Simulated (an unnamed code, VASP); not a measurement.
# TiGa3 in two plane-wave programs

One calculation is typed for both programs; each brings its own data sets and cutoff. How far apart do they land?

Method: plane waves, with VASP 6.6.1 beside it; relaxation of cell and atoms at r2SCAN, in the unnamed code.

### Step 1. The starting structure

Symmetry: I4/mmm, No. 139, tetragonal system. Conventional cell: a = 3.795 Å, b = 3.795 Å, c = 8.748 Å, α = 90.00°, β = 90.00°, γ = 90.00°. Ti has 12 Ga at 2.68 to 2.90 Å nearest. Nearest to Ga lie 4 Ti at 2.68 Å and 8 Ga at 2.90 Å. Nearest to Ga lie 8 Ga at 2.68 to 2.90 Å and 4 Ti at 2.90 Å. Farther neighbours are not listed.

### Step 2. The unnamed code: relaxation of cell and atoms, r2SCAN

The unnamed code runs on its default PAW (the set named soft_2) files.

The relaxed volume is the usual yardstick between codes: its relative difference is about their pressure difference at one cell divided by the bulk modulus.

input.yaml

```yaml
crystal:
  lattice:
    - [-1.8975, 1.8975, 4.374]
    - [1.8975, -1.8975, 4.374]
    - [1.8975, 1.8975, -4.374]
  atoms:
    - { symbol: Ti, position: [0.0, 0.0, 0.0] }
    - { symbol: Ga, position: [0.5, 0.5, 0.0] }
    - { symbol: Ga, position: [0.75, 0.25, 0.5] }
    - { symbol: Ga, position: [0.25, 0.75, 0.5] }
hamiltonian:
  xc: r2scan
  pseudopotentials: { kind: paw }
kpoints:
  mp_grid: { grid: [10, 10, 10] }
scf:
  occupations: { method: fermi_dirac, width: 0.05 }
relax:
  f_tol: 0.01
  max_steps: 60
  cell: { stress_tol: 0.05 }
output:
  forces: true
  stress: true
```

Command:

```console
$ dft run input.yaml --threads 4 --pin off --max-ram 9216MiB --backend cpu --events-out ev --progress --plain --runs-dir out
```

Numbers of over 12 decimals in the logs are rounded to 6 here.

What it wrote:

```text
Engine: dft, aarch64-unknown-linux-gnu
Pseudopotentials: kind: paw
Pseudopotential: Ti, paw, valence charge 12, recommended cutoff 500 eV (meta_gga), Ti.paw
Pseudopotential: Ga, paw, valence charge 13, recommended cutoff 500 eV (meta_gga), Ga.paw
Functional definition: r2SCAN
  parameter k0 = 0.174
  parameter k1 = 0.065
  parameter a1 = 4.9479
  exchange = r2scan_x(k0 = k0, k1 = k1, a1 = a1)
  correlation = r2scan_c
Crystal: 4 atoms, lattice volume = 62.994 Å³
Basis set: ecut = 500 eV, 1627 PW (Γ), exchange–correlation on 160×160×160 points (64 copies of the dense FFT grid, shifted against one another)
Bands: 31, of which v1, the nominal top of the filled ones, is band 26 counted from 1 (25 counted from 0)
Symmetry: 16 space group operations
Space group: I4/mmm (ITA 139), of the structure as read, at distance tolerance 4.0e-5 Å
k-points: 102 of 1000
Non-local potential: Ti, projectors of the file, l = 0: 3, l = 1: 2, l = 2: 3, l = 3: 1
Non-local potential: Ga, projectors of the file, l = 0: 2, l = 1: 2, l = 2: 3, l = 3: 1
PAW form: soft (Blöchl's): semilocal exchange-correlation on the pseudo side does not see the compensation charge
PAW frozen core: Ti, regenerated for the run's functional (the file was generated under x = pbe(κ = 0.804, μ = 0.219515), c = pbe(β = 0.066725))
PAW frozen core: Ga, regenerated for the run's functional (the file was generated under x = pbe(κ = 0.804, μ = 0.219515), c = pbe(β = 0.066725))
PAW one-centre angular grid: Ti, 590 points (default); XC on 160 Gauss nodes
PAW one-centre angular grid: Ga, 590 points (default); XC on 160 Gauss nodes
Initial density: superposition of atomic densities (neutral atoms: chi_scale 0, normalization atom), corrected by the library's trained network
Initial wavefunctions: pseudopotential atomic-orbital guess
Functional: x = r2scan, c = r2scan; τ floored in thin density (d = 2e-4 eV/Å³)
SCF iter   1: F=—  HF=-13876.765536 eV  |F-HF|=—  |Δ(HF+E_count)|=         —  Δρ=1.96e-2  dr2=3.25e-1  dr2_τ=1.66e-2  ethr=1.77e-3  ⟨swp⟩=5.6  Hψ=11775  notcnv=0
preconditioner: auto → Kerker (q_TF=auto, 2.634 Å⁻¹)  [metal: Δε(μ)=0.050 eV  Ē_g=14.705 eV  σ=0.050 eV  W_gap=0.24  n_scr=14 (ndim 8)  ℏωp=30.7 eV  f_vac=0.000  D(μ)=1.30/eV (n_scr^D=10)]
SCF iter   2: F=—  HF=-13876.775544 eV  |F-HF|=—  |Δ(HF+E_count)|=   1.00e-2  Δρ=5.86e-3  dr2=1.53e-2  dr2_τ=6.51e-3  ethr=6.38e-4  ⟨swp⟩=2.6  Hψ=7069  notcnv=0  defer=56
SCF iter   3: F=—  HF=-13876.775302 eV  |F-HF|=—  |Δ(HF+E_count)|=   2.42e-4  Δρ=3.39e-3  dr2=3.22e-3  dr2_τ=1.46e-4  ethr=3.01e-5  ⟨swp⟩=2.0  Hψ=6070  notcnv=0  defer=56
SCF iter   4: F=—  HF=-13876.776155 eV  |F-HF|=—  |Δ(HF+E_count)|=   8.52e-4  Δρ=4.70e-4  dr2=8.86e-5  dr2_τ=5.32e-6  ethr=6.31e-6  ⟨swp⟩=2.0  Hψ=6109  notcnv=0  defer=56
SCF iter   5: F=—  HF=-13876.776218 eV  |F-HF|=—  |Δ(HF+E_count)|=   6.34e-5  Δρ=2.18e-4  dr2=2.83e-5  dr2_τ=8.51e-7  ethr=1.74e-7  ⟨swp⟩=2.0  Hψ=5315  notcnv=0  defer=56
SCF iter   6: F=—  HF=-13876.776225 eV  |F-HF|=—  |Δ(HF+E_count)|=   6.54e-6  Δρ=1.12e-4  dr2=1.07e-5  dr2_τ=2.04e-7  ethr=5.54e-8  ⟨swp⟩=2.0  Hψ=5298  notcnv=0  defer=56
SCF iter   7: F=—  HF=-13876.776228 eV  |F-HF|=—  |Δ(HF+E_count)|=   3.88e-6  Δρ=3.29e-5  dr2=1.37e-6  dr2_τ=3.23e-8  ethr=2.09e-8  ⟨swp⟩=2.0  Hψ=3784  notcnv=0  defer=56
SCF iter   8: F=—  HF=-13876.776229 eV  |F-HF|=—  |Δ(HF+E_count)|=   1.32e-7  Δρ=1.73e-5  dr2=3.74e-7  dr2_τ=4.57e-9  ethr=2.68e-9  ⟨swp⟩=2.1  Hψ=5039  notcnv=0  defer=56
SCF iter   9: F=-13876.776229 eV  HF=-13876.776229 eV  |F-HF|=6.42e-8  |Δ(HF+E_count)|=  5.73e-10  Δρ=8.01e-6  dr2=5.38e-8  dr2_τ=8.72e-10  ethr=1.96e-10  ⟨swp⟩=2.9  Hψ=12507  notcnv=0
SCF 1 converged in 9 iterations: F = -13876.776229 eV  dr2 = 5.38e-8
  greatest PAW one-centre occupation: 1.001 electrons in one spin orbital (limit 2), on the Ti atom at site 0 (counted from 0), in its partial waves of l = 1
relax step   1: F+E_penalty+E_count = -13876.77622852 eV  Δ(F+E_penalty+E_count) = +0.000e0 eV  max|allowed force component| = 1.561e-17 eV/Å  Δτ_max = 0.0000 Å  P = -2.189 GPa  Ω = 62.994 Å³  (9 SCF iters, dr2 threshold 1.00e-7 eV, accepted)
[...]
relax step   2: F+E_penalty+E_count = -13876.78595688 eV  Δ(F+E_penalty+E_count) = -9.728e-3 eV  max|allowed force component| = 1.908e-17 eV/Å  Δτ_max = 0.0000 Å  P = +0.749 GPa  Ω = 61.362 Å³  energy of the carried Pulay correction = +8.922e-4 eV  (8 SCF iters, dr2 threshold 4.00e-7 eV, accepted)
[...]
relax step   3: F+E_penalty+E_count = -13876.78673372 eV  Δ(F+E_penalty+E_count) = -7.768e-4 eV  max|allowed force component| = 4.337e-17 eV/Å  Δτ_max = 0.0000 Å  P = -0.033 GPa  Ω = 61.791 Å³  energy of the carried Pulay correction = +6.578e-4 eV  (5 SCF iters, dr2 threshold 4.00e-7 eV, accepted)
[...]
relax step   4: F+E_penalty+E_count = -13876.78675075 eV  Δ(F+E_penalty+E_count) = -1.703e-5 eV  max|allowed force component| = 2.255e-17 eV/Å  Δτ_max = 0.0000 Å  P = -0.002 GPa  Ω = 61.772 Å³  energy of the carried Pulay correction = +6.682e-4 eV  (4 SCF iters, dr2 threshold 1.75e-8 eV, accepted)
[...]
relax step   5: F+E_penalty+E_count = -13876.78611939 eV  Δ(F+E_penalty+E_count) = +6.314e-4 eV  max|allowed force component| = 2.862e-17 eV/Å  Δτ_max = 0.0000 Å  P = -0.012 GPa  Ω = 61.772 Å³  stress off target by 1.40e-2 GPa  SCF on the basis re-selected at this cell (its energy is not comparable with the rows above)  (7 SCF iters)
basis re-selected at this cell: Δ(F+E_penalty+E_count) = +6.314e-4 eV, ΔP = -0.010 GPa vs the last step (what re-selecting the basis moved, of the pressure what is left beyond the Pulay correction that the steps carried, after the strain that the cell walked since its last selection, with what the two solves' SCF thresholds leave and, on support functions, any second-order correction that the steps lacked; it is no m [...]
SCF converged after 7 iterations
Free energy (F): -13876.786119 eV
Harris-Foulkes:  -13876.786119 eV  (|F-HF|=9.09e-12)
Internal energy: -13876.775347 eV  (E = F + TS)
E sigma→0 (E₀):  -13876.780733 eV
Entropy (-TS):   -0.010773 eV (-2.693 meV/atom)
Fermi energy:    12.995884 eV
--- Per-component energies (eV) ---
  E_band       = -172.328131
  E_kinetic    = 621.729250
  E_local      = -5674.579474  (includes V_loc(G=0)·N_el)
  E_nonlocal   = 1283.926392
  E_hartree    = 2669.620295
  E_xc         = -283.366745
  E_vxc        = -316.865140  (∫ρ·V_xc dr)
  E_paw        = -7062.701677  (= ΣΔE_a)
  E_vpaw       = -1445.008532  (= ΣTr[D̂ρ^β])
  E_aug_tail   = -0.000025  (compensation charges beyond the density's cutoff)
  E_vtau       = 19.228572  (kinetic-family band-sum trace: ∫τ·v_τ [+ j·A + Jᵃ·Aᵃ] dr)
  E_ewald      = -5429.190696
  E_core_change = -2.212667  (= ΣΔE_core)
  E_smearing   = -0.010773  (= −TS)
  E_closure    = -0.000000  (closes the sum)
  Σ components = -13876.786119   (vs F -13876.786119, Δ=0.00e0)
--- Forces (eV/Å), atoms counted from 1 ---
  atom   1  Ti    -0.00000000    -0.00000000     0.00000000
  atom   2  Ga     0.00000000     0.00000000     0.00000000
  atom   3  Ga    -0.00000000     0.00000000     0.00000000
  atom   4  Ga     0.00000000     0.00000000     0.00000000
  max |Σ_I F_I| component: 3.82e-17 eV/Å
--- Stress (GPa, compression-positive) ---
       -0.014001       0.000000       0.000000
        0.000000      -0.014001      -0.000000
        0.000000       0.000000      -0.006654
  P = ⅓ Tr σ = -0.0116 GPa (-0.116 kbar)
--- Relaxed structure (4 steps of the walk, 4 accepted, 1 SCFs on fresh bases) ---
  F+E_penalty+E_count = -13876.78611939 eV   max|allowed force component| = 2.862e-17 eV/Å   (the final SCF, on the basis selected at the relaxed cell)
  cell:  # Å, volume = 61.7716 Å³
    - [-1.880670, 1.880670, 4.366202]
    - [1.880670, -1.880670, 4.366202]
    - [1.880670, 1.880670, -4.366202]
  atoms:
    - { symbol: Ti, position: [0, 0, 0] }
    - { symbol: Ga, position: [0.5, 0.5, 0] }
    - { symbol: Ga, position: [0.75, 0.25, 0.5] }
    - { symbol: Ga, position: [0.25, 0.75, 0.5] }
```

It took 71 s on 4 threads of Arm Neoverse N1, shared host; peak memory 0.81 GiB.

### Step 3. VASP: relaxation of cell and atoms, r2SCAN

The same cell, functional, mesh and smearing now go to VASP, with its own data sets and cutoff.

Lines of VASP's logs that name or quote its potential files are left out.

INCAR

```
SYSTEM = TiGa3
PREC = Accurate
ENCUT = 520
EDIFF = 1E-06
NELM = 100
ISMEAR = -1
SIGMA = 0.05
LREAL = .FALSE.
ALGO = Normal
METAGGA = R2SCAN
LASPH = .TRUE.
NBANDS = 31
LORBIT = 11
LWAVE = .FALSE.
LCHARG = .FALSE.
KPAR = 2
IBRION = 2
NSW = 60
ISIF = 3
EDIFFG = -0.01
```

POSCAR

```
TiGa3
1.0
   -1.8975000000      1.8975000000      4.3740000000
    1.8975000000     -1.8975000000      4.3740000000
    1.8975000000      1.8975000000     -4.3740000000
Ti Ga
1 3
Direct
    0.0000000000      0.0000000000      0.0000000000
    0.5000000000      0.5000000000      0.0000000000
    0.7500000000      0.2500000000      0.5000000000
    0.2500000000      0.7500000000      0.5000000000
```

KPOINTS

```
Automatic mesh
0
Gamma
10 10 10
0 0 0
```

The projector-augmented-wave data sets are Ti_sv and Ga_d (PBE family, release 64).

Command:

```console
$ mpirun -np 2 vasp_std
```

What it wrote:

```text
[banner, memory and clock lines left out]
running    2 mpi-ranks, on    1 nodes
 distrk:  each k-point on    1 cores,    2 groups
 distr:  one band on    1 cores,    1 groups

 POSCAR found type information on POSCAR TiGa
 POSCAR found :  2 types and       4 ions
|                                                                             |
|               ----> ADVICE to this user running VASP <----                  |
|                                                                             |
|     You enforced a specific xc type in the INCAR file but a different       |
|     [... a line on the potential file left out ...]
|     I HOPE YOU KNOW WHAT YOU ARE DOING!                                     |
|                                                                             |

 LDA part: xc-table for (None), standard interpolation
 POSCAR, INCAR and KPOINTS ok, starting setup
 FFT: planning ... GRIDC
 FFT: planning ... GRID_SOFT
 FFT: planning ... GRID
 WAVECAR not read
 entering main loop
       N       E                     dE             d eps       ncg     rms          rms(c)
DAV:   1     0.383604427353E+03    0.38360E+03   -0.25610E+04  6464   0.311E+03
DAV:   2    -0.397163930302E+01   -0.38758E+03   -0.38024E+03  6473   0.612E+02
DAV:   3    -0.541720964503E+02   -0.50200E+02   -0.49524E+02  8230   0.176E+02
DAV:   4    -0.569523360158E+02   -0.27802E+01   -0.27389E+01  9238   0.384E+01
DAV:   5    -0.570307613240E+02   -0.78425E-01   -0.78398E-01  8312   0.573E+00    0.113E+01
DAV:   6    -0.492422125789E+02    0.77885E+01   -0.21297E+01  7941   0.326E+01    0.502E+00
DAV:   7    -0.489181839171E+02    0.32403E+00   -0.52794E+00  7597   0.136E+01    0.232E+00
DAV:   8    -0.488776586548E+02    0.40525E-01   -0.52935E-01  7834   0.616E+00    0.712E-01
DAV:   9    -0.488832264383E+02   -0.55678E-02   -0.46008E-02  8502   0.397E+00    0.404E-01
DAV:  10    -0.488816140833E+02    0.16124E-02   -0.12359E-02  8283   0.116E+00    0.154E-01
DAV:  11    -0.488816366536E+02   -0.22570E-04   -0.21942E-03  7757   0.488E-01    0.291E-02
DAV:  12    -0.488816485681E+02   -0.11914E-04   -0.15130E-04  8248   0.435E-01    0.220E-02
DAV:  13    -0.488816176359E+02    0.30932E-04   -0.68580E-05 10085   0.903E-02    0.447E-03
DAV:  14    -0.488816103492E+02    0.72867E-05   -0.88705E-06  6934   0.638E-02    0.125E-03
DAV:  15    -0.488816110450E+02   -0.69574E-06   -0.11600E-06  4629   0.113E-02
   1 F= -.48881611E+02 E0= -.48875854E+02  d E =-.488816E+02
[...]
2 F= -.48887956E+02 E0= -.48882615E+02  d E =-.634482E-02
[...]
3 F= -.48889876E+02 E0= -.48884404E+02  d E =-.826458E-02
[...]
4 F= -.48889860E+02 E0= -.48884374E+02  d E =-.824877E-02
[...]
5 F= -.48889872E+02 E0= -.48884391E+02  d E =-.826071E-02
 curvature:  -0.24 expect dE=-0.695E-04 dE for cont linesearch -0.547E-06
 ZBRENT: accuracy reached
 trial: gam= 0.00258 g(F)=  0.892E-45 g(S)=  0.293E-03 ort = 0.233E-03 (trialstep = 0.932E+00)
 search vector abs. value=  0.295E-03
 bond charge predicted
       N       E                     dE             d eps       ncg     rms          rms(c)
DAV:   1    -0.488912638512E+02   -0.13916E-02   -0.30510E-02  7159   0.170E+00    0.239E-01
DAV:   2    -0.488904251851E+02    0.83867E-03   -0.28782E-03  6879   0.755E-01    0.132E-01
DAV:   3    -0.488901121220E+02    0.31306E-03   -0.77307E-04  8116   0.389E-01    0.620E-02
DAV:   4    -0.488900308041E+02    0.81318E-04   -0.34467E-04  8748   0.220E-01    0.159E-02
DAV:   5    -0.488900347555E+02   -0.39514E-05   -0.51289E-05  7047   0.657E-02    0.642E-03
DAV:   6    -0.488900361082E+02   -0.13528E-05   -0.23780E-06  6008   0.156E-02    0.163E-03
DAV:   7    -0.488900361905E+02   -0.82221E-07   -0.59714E-07  3611   0.839E-03
   6 F= -.48890036E+02 E0= -.48884609E+02  d E =-.164438E-03
 trial-energy change:   -0.000164  1 .order   -0.000170   -0.000274   -0.000066
 step:   1.3228(harm=  1.2306)  dis= 0.00000  next Energy=   -48.890050 (dE=-0.178E-03)
 reached required accuracy - stopping structural energy minimisation
```

Parts of OUTCAR (step 3):

```text
ion  position               nearest neighbor table
   1  0.000  0.000  0.000-   2 2.68   2 2.68   2 2.68   2 2.68   4 2.90   3 2.90   4 2.90   4 2.90
                             3 2.90   3 2.90   4 2.90   3 2.90
   2  0.500  0.500  0.000-   1 2.68   1 2.68   1 2.68   1 2.68   4 2.90   3 2.90   4 2.90   3 2.90
                             4 2.90   4 2.90   3 2.90   3 2.90
   3  0.750  0.250  0.500-   4 2.68   4 2.68   4 2.68   4 2.68   2 2.90   1 2.90   2 2.90   1 2.90
                             2 2.90   2 2.90   1 2.90   1 2.90
   4  0.250  0.750  0.500-   3 2.68   3 2.68   3 2.68   3 2.68   2 2.90   1 2.90   2 2.90   2 2.90
                             1 2.90   1 2.90   2 2.90   1 2.90

  LATTYP: Found a body centered tetragonal cell.
 ALAT       =     3.7950000000
 C/A-ratio  =     2.3051383399

 Subroutine GETGRP returns: Found 16 space group operations
 (whereof 16 operations were pure point group operations)

The static configuration has the point symmetry D_4h.

 Found    102 irreducible k-points:

   k-points           NKPTS =    102   k-points in BZ     NKDIM =    102   number of bands    NBANDS=     31

   dimension x,y,z NGX =    40 NGY =   40 NGZ =   40
   dimension x,y,z NGXF=    80 NGYF=   80 NGZF=   80

   ENCUT  =  520.0 eV  38.22 Ry    6.18 a.u.   9.54  9.54  9.54*2*pi/ulx,y,z

   NELECT =      51.0000    total number of electrons

 k-points in reciprocal lattice and weights: Automatic mesh
   0.00000000  0.00000000  0.00000000       0.001
   0.10000000 -0.00000000  0.00000000       0.008
   0.20000000 -0.00000000  0.00000000       0.008
   0.30000000 -0.00000000  0.00000000       0.008
   0.40000000 -0.00000000  0.00000000       0.008
   0.50000000 -0.00000000  0.00000000       0.004
   0.10000000  0.10000000  0.00000000       0.008
   0.20000000  0.10000000  0.00000000       0.016
   0.30000000  0.10000000  0.00000000       0.016
[...]
-0.40000000 -0.40000000  0.40000000       0.002
   0.50000000  0.50000000  0.50000000       0.001

 average (electrostatic) potential at core
       1 -77.6285       2 -67.1602       3 -67.1752       4 -67.1752

 E-fermi :   7.7639

 k-point     1 :       0.0000    0.0000    0.0000
  band No.  band energies     occupation
    ...
     21       3.6182      2.00000
     22       4.2842      2.00000
     23       6.3993      2.00000
     24       6.3993      2.00000
     25       6.5719      2.00000
     26       8.5515      0.00000
     27       8.9238      0.00000
     28       9.9227      0.00000
     29       9.9227      0.00000
     30      11.1076      0.00000
    ...

 k-point     2 :       0.1000   -0.0000    0.0000
  band No.  band energies     occupation
    ...
     21       3.2518      2.00000
     22       4.7032      2.00000
     23       5.6238      2.00000
     24       6.4154      2.00000
     25       6.4966      2.00000
     26       8.4100      0.00000
     27       9.2247      0.00000
     28       9.5693      0.00000
     29      10.4908      0.00000
     30      10.6957      0.00000
    ...

 k-point     3 :       0.2000   -0.0000    0.0000
  band No.  band energies     occupation
    ...
     22       4.1196      2.00000
     23       5.3640      2.00000
     24       6.1919      2.00000
     25       6.7294      2.00000
     26       7.8138      0.53809
     27       9.1168      0.00000
     28      10.2335      0.00000
     29      10.3029      0.00000
     30      10.9241      0.00000
     31      11.4937      0.00000

  Total       -0.0152493     -0.0152493      0.0317933      0.0000000      0.0000000      0.0000000
  in kB       -0.3948056     -0.3948056      0.8231305      0.0000000      0.0000000      0.0000000
  external PRESSURE =       0.0111731 kB  Pullay stress =       0.0000000 kB

  energy-cutoff  :      520.00
  volume of cell :       61.88
      direct lattice vectors                 reciprocal lattice vectors
    -1.882297187  1.882297187  4.366571667     0.000000000  0.265632868  0.114506308
     1.882297187 -1.882297187  4.366571667     0.265632868  0.000000000  0.114506308
     1.882297187  1.882297187 -4.366571667     0.265632868  0.265632868  0.000000000

 POSITION                                       TOTAL-FORCE (eV/Angst)
 -----------------------------------------------------------------------------------
      1.88230      1.88230      4.36657        -0.000000     -0.000000     -0.000000
      1.88230      1.88230      0.00000        -0.000000     -0.000000     -0.000000
      0.00000      1.88230      2.18329        -0.000000      0.000000      0.000000
      1.88230      0.00000      2.18329         0.000000      0.000000     -0.000000
 -----------------------------------------------------------------------------------
    total drift:                               -0.000000     -0.000000      0.000000

  FREE ENERGIE OF THE ION-ELECTRON SYSTEM (eV)
  ---------------------------------------------------
  free  energy   TOTEN  =       -48.8900361905 eV

  energy  without entropy=      -48.8791822614  energy(sigma->0) =      -48.88460923

 reached required accuracy - stopping structural energy minimisation

 total charge
# of ion       s       p       d       tot
------------------------------------------
    1        2.144   6.110   1.971  10.226
    2        0.956   0.779   9.991  11.725
    3        0.867   0.827   9.984  11.678
    4        0.867   0.827   9.984  11.678
--------------------------------------------------
tot          4.834   8.543  31.930  45.306

[... 3 further parts left out ...]
```

CONTCAR:

```
TiGa3
   1.00000000000000
    -1.8822971866808489    1.8822971866808489    4.3665716673106161
     1.8822971866808489   -1.8822971866808489    4.3665716673106161
     1.8822971866808489    1.8822971866808489   -4.3665716673106161
  Ti              Ga
     1     3
Direct
     1.0000000000000000    1.0000000000000000    1.0000000000000000
     0.5000000000000000    0.5000000000000000    1.0000000000000000
     0.7500000000000000    0.2500000000000000    0.5000000000000000
     0.2500000000000000    0.7500000000000000    0.5000000000000000
```

This run has no spin polarisation. Its electron count is odd, so without a moment it is a metal by construction. The run keeps the 16 symmetry operations of its start, so it cannot find a distortion of lower symmetry.

### Step 4. Differences

Known differences besides the PAW data sets themselves: VASP keeps PBE cores, the unnamed code makes them for the functional; both relaxations stop at a tolerance, which leaves soft axes loose, and VASP keeps its plane-wave basis; the cutoff is 500 eV in the unnamed code and 520 eV in VASP; the unnamed code adds a Pulay correction to the stress that steers its cell, VASP none. Total energies have different zeros and are not compared.

The two programs side by side:

```csv
quantity,unnamed code,VASP,difference
volume (Å³),61.77,61.88,-0.18 %
"edge a after relaxation, in the typed setting (Å)",5.112,5.114,-0.03 %
```

The walks stopped with -0.01 GPa left in the unnamed code and 0.00 GPa in VASP; each walk ends within a tolerance, so the volume difference is uncertain by about these residues over the bulk modulus, most in soft cells.

### Step 5. Outcome

| Property | Result |
| --- | --- |
| difference in volume (relaxation of cell and atoms, r2SCAN) | -0.18 % |

What this shows: The difference in volume is -0.18 % (relaxation of cell and atoms, r2SCAN), within the 1.2 % picked in this series as the mark of a large difference, as far as the stopping tolerances let one tell. Differences of this kind measure data sets and numerical settings, not the functional's error against experiment.

[Lines on the potential files, build, host, timing and source positions are cut from VASP's logs without a mark.]

[Logs are printed without paths, hosts, clocks, repeated set-up lines and the standing remarks that a program may print on its own settings, such as how far it seeks lower states.]

[Hosts, paths, dates, database ids (printed as entryN), source tags and the programs' standing remarks are cut or masked in the printed files.]
